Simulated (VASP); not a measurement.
# As2O3 (Fd-3m) in VASP: settings compared

Aim: see how the results for As2O3 move with the level of theory and the settings. Levels: r2SCAN, LDA. Tasks: electric field gradients.

Program: VASP 6.6.1. These are calculated values, not measurements. Logs are shortened: lines on timing, memory, paths and dates and some standing lists are left out, and cuts for length are marked.

## (1) The cell of the first run

Symmetry: Fd-3m, No. 227, cubic system. Conventional cell: a = 11.147 Å, b = 11.147 Å, c = 11.147 Å, α = 90.00°, β = 90.00°, γ = 90.00°. Within 2.4 Å of As (site symmetry 3m) lie 3 O at 1.80 Å. O (site symmetry 2mm) has 2 As at 1.80 Å within 2.4 Å.

## (2) Electric field gradients, r2SCAN

Input file POSCAR:

```
As2O3
1.0
    0.0000000000      5.5736127519      5.5736127519
    5.5736127519      0.0000000000      5.5736127519
    5.5736127519      5.5736127519      0.0000000000
As O
8 12
Direct
    0.3529114200      0.3529114200      0.3529114200
    0.3087342600      0.8970885800      0.8970885800
    0.8970885800      0.8970885800      0.3087342600
    0.8970885800      0.3087342600      0.8970885800
    0.3529114200      0.3529114200      0.9412657400
    0.3529114200      0.9412657400      0.3529114200
    0.9412657400      0.3529114200      0.3529114200
    0.8970885800      0.8970885800      0.8970885800
    0.4237480000      0.0762520000      0.4237480000
    0.1737480000      0.8262520000      0.1737480000
    0.4237480000      0.4237480000      0.0762520000
    0.0762520000      0.4237480000      0.4237480000
    0.4237480000      0.0762520000      0.0762520000
    0.0762520000      0.0762520000      0.4237480000
    0.8262520000      0.8262520000      0.1737480000
    0.1737480000      0.1737480000      0.8262520000
    0.0762520000      0.4237480000      0.0762520000
    0.8262520000      0.1737480000      0.1737480000
    0.1737480000      0.8262520000      0.8262520000
    0.8262520000      0.1737480000      0.8262520000
```

Input file INCAR.step1:

```
SYSTEM = As2O3
ALGO = Normal ; EDIFF = 1E-4
ENCUT = 520 ; GGA = PE
ISMEAR = -1 ; LASPH = .True.
LCHARG = .False. ; LREAL = Auto
LWAVE = .True. ; NBANDS = 72
NELM = 100 ; PREC = Accurate
SIGMA = 0.02
```

Input file INCAR.step2:

```
SYSTEM = As2O3
ALGO = Normal ; EDIFF = 1E-8
ENCUT = 520 ; ISIF = 2
ISMEAR = -1 ; ISTART = 1
LASPH = .True. ; LCHARG = .False.
LEFG = .True. ; LMIXTAU = .True.
LREAL = Auto ; LWAVE = .False.
METAGGA = R2SCAN ; NBANDS = 72
NELM = 100 ; PREC = Accurate
SIGMA = 0.02
```

Input file KPOINTS:

```
k-points
0
Gamma
  4 4 4
  0 0 0
```

Potentials or basis: VASP PAW PBE potentials, release 64 (As, O).

Started as:

```bash
$ cat potpaw_PBE.64/As/POTCAR potpaw_PBE.64/O/POTCAR > POTCAR
$ cp INCAR.step1 INCAR
$ mpirun -np 1 vasp_std > vasp.out
$ cp INCAR.step2 INCAR
$ mpirun -np 1 vasp_std > vasp.out
```

OUTCAR:

```text
SYSTEM = As2O3
   EDIFF = 1E-8
   ENCUT = 520
   ISIF = 2
   ISMEAR = -1
   ISTART = 1
   LASPH = .True.
   LREAL = Auto
   METAGGA = R2SCAN
   NELM = 100
   PREC = Accurate

 ion  position               nearest neighbor table
   1  0.353  0.353  0.353-   9 1.80  11 1.80  12 1.80
   2  0.309  0.897  0.897-  10 1.80  16 1.80  19 1.80
   3  0.897  0.897  0.309-  10 1.80  18 1.80  15 1.80
   4  0.897  0.309  0.897-  16 1.80  18 1.80  20 1.80
   5  0.353  0.353  0.941-  13 1.80  17 1.80  11 1.80
   6  0.353  0.941  0.353-  13 1.80  14 1.80   9 1.80
   7  0.941  0.353  0.353-  14 1.80  17 1.80  12 1.80
   8  0.897  0.897  0.897-  15 1.80  19 1.80  20 1.80
   9  0.424  0.076  0.424-   1 1.80   6 1.80
  10  0.174  0.826  0.174-   2 1.80   3 1.80
  11  0.424  0.424  0.076-   1 1.80   5 1.80
  12  0.076  0.424  0.424-   1 1.80   7 1.80
  13  0.424  0.076  0.076-   6 1.80   5 1.80
  14  0.076  0.076  0.424-   6 1.80   7 1.80
  15  0.826  0.826  0.174-   8 1.80   3 1.80
  16  0.174  0.174  0.826-   2 1.80   4 1.80
  17  0.076  0.424  0.076-   7 1.80   5 1.80
  18  0.826  0.174  0.174-   4 1.80   3 1.80
  19  0.174  0.826  0.826-   8 1.80   2 1.80
  20  0.826  0.174  0.826-   8 1.80   4 1.80

  LATTYP: Found a face centered cubic cell.
 ALAT       =    11.1472255038

  Lattice vectors:

 A1 = (   0.0000000000,   5.5736127519,   5.5736127519)
 A2 = (   5.5736127519,   0.0000000000,   5.5736127519)
 A3 = (   5.5736127519,   5.5736127519,   0.0000000000)

Analysis of symmetry for initial positions (statically):
=====================================================================
 Subroutine PRICEL returns:
 Original cell was already a primitive cell.

 Routine SETGRP: Setting up the symmetry group for a
 face centered cubic supercell.

 Subroutine GETGRP returns: Found 48 space group operations
 (whereof 24 operations were pure point group operations)
 out of a pool of 48 trial point group operations.

The static configuration has the point symmetry T_d .
 The point group associated with its full space group is O_h .

Analysis of symmetry for dynamics (positions and initial velocities):
=====================================================================
 Subroutine PRICEL returns:
 Original cell was already a primitive cell.

 Routine SETGRP: Setting up the symmetry group for a
 face centered cubic supercell.

 Subroutine GETGRP returns: Found 48 space group operations
 (whereof 24 operations were pure point group operations)
 out of a pool of 48 trial point group operations.

The dynamic configuration has the point symmetry T_d .
 The point group associated with its full space group is O_h .

 Subroutine INISYM returns: Found 48 space group operations
 (whereof 24 operations are pure point group operations),
 and found     1 'primitive' translations

----------------------------------------------------------------------------------------

                                     Primitive cell

  volume of cell :     346.2903

  direct lattice vectors                    reciprocal lattice vectors
     0.000000000  5.573612752  5.573612752    -0.089708421  0.089708421  0.089708421
     5.573612752  0.000000000  5.573612752     0.089708421 -0.089708421  0.089708421
     5.573612752  5.573612752  0.000000000     0.089708421  0.089708421 -0.089708421

  length of vectors
     7.882278745  7.882278745  7.882278745     0.155379543  0.155379543  0.155379543

  position of ions in fractional coordinates (direct lattice)
     0.352911420  0.352911420  0.352911420
     0.308734260  0.897088580  0.897088580
     0.897088580  0.897088580  0.308734260
     0.897088580  0.308734260  0.897088580
     0.352911420  0.352911420  0.941265740
     0.352911420  0.941265740  0.352911420
[... 12 lines left out ...]
     0.173748000  0.826252000  0.826252000
     0.826252000  0.173748000  0.826252000

  ion indices of the primitive-cell ions
   primitive index   ion index
                 1           1
                 2           2
                 3           3
                 4           4
[... 77 lines left out ...]
   ISIF   =      2    stress and relaxation
   ISYM   =      2    0-nonsym 1-usesym 2-fastsym
   POTIM  = 0.5000    time-step for ionic-motion
   TEBEG  =    0.0;   TEEND  =   0.0 temperature during run
   PSTRESS=    0.0 pullay stress
   NELECT =     112.0000    total number of electrons
   NUPDOWN=      -1.0000    fix difference up-down
   EMIN   =  10.00;   EMAX   =-10.00  energy-range for DOS
   EFERMI =   0.00;   METHOD = LEGACY
   ISMEAR =    -1;   SIGMA  =   0.02  broadening in eV -4-tet -1-fermi 0-gaus
   EFERMI_NEDOS =   21; number of points for ismear=-14 and -15
   IALGO  =     38    algorithm
   IMIX   =      4    mixing-type and parameters
     AMIX     =   0.40;   BMIX     =  1.00
     AMIX_MAG =   1.60;   BMIX_MAG =  1.00
  volume/ion in A,a.u.               =      17.31       116.84
  Fermi-wavevector in a.u.,A,eV,Ry     =   1.123744  2.123568 17.181445  1.262801
  Thomas-Fermi vector in A             =   2.260412
   LORBIT       =      0    0 simple, 1 ext, 2 COOP (PROOUT), +10 PAW based schemes
   METAGGA = R2SCAN    functional components
   LHFCALC =     F    Hartree Fock is set to
   AEXX    =    0.0000 exact exchange contribution
   IVDW    =     0    specifies the selected vdW correction
   LEPSILON=     F    determine dielectric tensor
   LRPA    =     F    only Hartree local field effects (RPA)
 non-spin polarized calculation
  energy-cutoff  :      520.00
  volume of cell :      346.29
 maximum number of plane-waves:      9377
 NGX is ok and might be reduce to    60
   NGX = 29   NGY = 29   NGZ = 29

 number of electron     112.0000009 magnetization

 Free energy of the ion-electron system (eV)
  ---------------------------------------------------
  ext. energy  EPLUGINS =         0.00000000
  ---------------------------------------------------
  free energy    TOTEN  =      -214.83229071 eV

  energy without entropy =     -214.83229071  energy(sigma->0) =     -214.83229071

 E-fermi :   0.4951     XC(G=0):  -8.9628

 val. band max:       -0.0270610015   @ k =   0.5000   0.5000   0.0000
 cond. band min:       4.5212087402   @ k =   0.0000   0.0000   0.0000
 fundamental gap:      4.5482697417
 Fermi energy:         0.4951357475

 k-point     1 :       0.0000    0.0000    0.0000
  band No.  band energies     occupation
      1     -20.8504      2.00000
      2     -20.4319      2.00000
      3     -19.2172      2.00000
      4     -19.2172      2.00000
      5     -19.2172      2.00000
      6     -19.1970      2.00000
[... 557 lines left out ...]
     67       7.4854      0.00000
     68       7.4854      0.00000
 [bands above 68 left out]

------------------------ aborting loop because EDIFF is reached ----------------------------------------

  FORCE on cell =-STRESS in cart. coord.  units (eV):
  Direction    XX          YY          ZZ          XY          YZ          ZX
  --------------------------------------------------------------------------------------
  -------------------------------------------------------------------------------------
  Total        0.0300439      0.0300439      0.0300439      0.0000000      0.0000000     -0.0000000
  in kB        0.1390037      0.1390037      0.1390037      0.0000000      0.0000000     -0.0000000
  external PRESSURE =       0.1390037 kB  Pullay stress =       0.0000000 kB

 VOLUME and BASIS-vectors are now :
 -----------------------------------------------------------------------------
  energy-cutoff  :      520.00
  volume of cell :      346.29
      direct lattice vectors                 reciprocal lattice vectors
     0.000000000  5.573612752  5.573612752    -0.089708421  0.089708421  0.089708421
     5.573612752  0.000000000  5.573612752     0.089708421 -0.089708421  0.089708421
     5.573612752  5.573612752  0.000000000     0.089708421  0.089708421 -0.089708421

 POSITION                                       TOTAL-FORCE (eV/Angst)
 -----------------------------------------------------------------------------------
      3.93398      3.93398      3.93398         0.006242      0.006242      0.006242
     10.00005      6.72079      6.72079        -0.006242      0.006242      0.006242
      6.72079      6.72079     10.00005         0.006242      0.006242     -0.006242
      6.72079     10.00005      6.72079         0.006242     -0.006242      0.006242
      7.21324      7.21324      3.93398        -0.006242     -0.006242      0.006242
      7.21324      3.93398      7.21324        -0.006242      0.006242     -0.006242
[... 12 lines left out ...]
      9.21042      5.57361      5.57361        -0.001245     -0.000000     -0.000000
      5.57361      9.21042      5.57361        -0.000000     -0.001245     -0.000000
 -----------------------------------------------------------------------------------
    total drift:                               -0.000000     -0.000000      0.000000

  FREE ENERGIE OF THE ION-ELECTRON SYSTEM (eV)
  ---------------------------------------------------
  free  energy   TOTEN  =      -214.8322907118 eV

  energy  without entropy=     -214.8322907118  energy(sigma->0) =     -214.83229071

 Electric field gradients (V/A^2)
---------------------------------------------------------------------
 ion       V_xx      V_yy      V_zz      V_xy      V_xz      V_yz
---------------------------------------------------------------------
   1      -0.000    -0.000     0.000  -138.398  -138.398  -138.398
   2       0.000    -0.000    -0.000   138.398   138.398  -138.398
   3      -0.000    -0.000     0.000  -138.398   138.398   138.398
   4      -0.000     0.000    -0.000   138.398  -138.398   138.398
   5      -0.000    -0.000     0.000  -138.398   138.398   138.398
   6      -0.000     0.000    -0.000   138.398  -138.398   138.398
[... 12 lines left out ...]
  19     -17.691     8.846     8.846     0.001     0.001   114.300
  20       8.846   -17.691     8.846     0.001   114.300     0.001
---------------------------------------------------------------------

 Electric field gradients after diagonalization (V/A^2)
 (convention: |V_zz| > |V_xx| > |V_yy|)
----------------------------------------------------------------------
 ion       V_xx      V_yy      V_zz     asymmetry (V_yy - V_xx)/ V_zz
----------------------------------------------------------------------
   1     138.398   138.398  -276.796       0.000
   2     138.398   138.398  -276.796       0.000
   3     138.398   138.398  -276.796       0.000
   4     138.398   138.398  -276.796       0.000
   5     138.398   138.398  -276.796       0.000
   6     138.398   138.398  -276.796       0.000
[... 12 lines left out ...]
  19    -105.454   -17.691   123.146       0.713
  20    -105.454   -17.691   123.146       0.713
----------------------------------------------------------------------

           NMR quadrupolar parameters

 Cq : quadrupolar parameter    Cq=e*Q*V_zz/h
 eta: asymmetry parameters     (V_yy - V_xx)/ V_zz
 Q  : nuclear electric quadrupole moment in mb (millibarn)
----------------------------------------------------------------------
 ion       Cq(MHz)       eta       Q (mb)
----------------------------------------------------------------------
   1      -0.669       0.000       1.000
   2      -0.669       0.000       1.000
   3      -0.669       0.000       1.000
   4      -0.669       0.000       1.000
   5      -0.669       0.000       1.000
   6      -0.669       0.000       1.000
[... 12 lines left out ...]
  19       0.298       0.713       1.000
  20       0.298       0.713       1.000
----------------------------------------------------------------------
```

Wall time 30 min (1 thread of Intel Xeon Platinum 8488C (Sapphire Rapids), shared host); peak memory 0.6 GiB.

Results:

```
Free energy                             : -214.8323 eV
Pressure                                : 0.0 GPa
Largest force                           : 0.011 eV/Å
Band gap on the k mesh                  : 4.55 eV (least direct gap 4.60 eV)
Largest electric field gradient by atom : As -276.8; O +123.1 V/Å²
```

Forces on the atoms (eV/Å):
```
As   0.006  0.006  0.006
As  -0.006  0.006  0.006
As   0.006  0.006 -0.006
As   0.006 -0.006  0.006
As  -0.006 -0.006  0.006
As  -0.006  0.006 -0.006
As   0.006 -0.006 -0.006
As  -0.006 -0.006 -0.006
O    0.000  0.001  0.000
O    0.000  0.001  0.000
O    0.000  0.000  0.001
O    0.001  0.000  0.000
O   -0.001  0.000  0.000
O    0.000  0.000 -0.001
O    0.000  0.000 -0.001
O    0.000  0.000  0.001
O    0.000 -0.001  0.000
O    0.001  0.000  0.000
O   -0.001  0.000  0.000
O    0.000 -0.001  0.000
```

Electric field gradients, principal values (V/Å²):
| atom | least | middle | greatest (by size) |
| --- | --- | --- | --- |
| 1 As | 138.398 | 138.398 | -276.796 |
| 2 As | 138.398 | 138.398 | -276.796 |
| 3 As | 138.398 | 138.398 | -276.796 |
| 4 As | 138.398 | 138.398 | -276.796 |
| 5 As | 138.398 | 138.398 | -276.796 |
| 6 As | 138.398 | 138.398 | -276.796 |
| 7 As | 138.398 | 138.398 | -276.796 |
| 8 As | 138.398 | 138.398 | -276.796 |
| 9 O | -17.691 | -105.454 | 123.146 |
| 10 O | -17.692 | -105.454 | 123.146 |
| 11 O | -17.691 | -105.454 | 123.146 |
| 12 O | -17.691 | -105.454 | 123.146 |
| 13 O | -17.692 | -105.454 | 123.146 |
| 14 O | -17.692 | -105.454 | 123.146 |
| 15 O | -17.691 | -105.454 | 123.146 |
| 16 O | -17.692 | -105.454 | 123.146 |
| 17 O | -17.692 | -105.454 | 123.146 |
| 18 O | -17.692 | -105.454 | 123.146 |
| 19 O | -17.691 | -105.454 | 123.146 |
| 20 O | -17.691 | -105.454 | 123.146 |

Caveat: without QUAD_EFG the Cq values of the log hold for a quadrupole moment of 1 mb, not for the nuclei; the PAW data sets were made with another functional, which shifts forces and pressure a little. A k mesh can miss the band edges.

(Continued in part 2 of 2.)
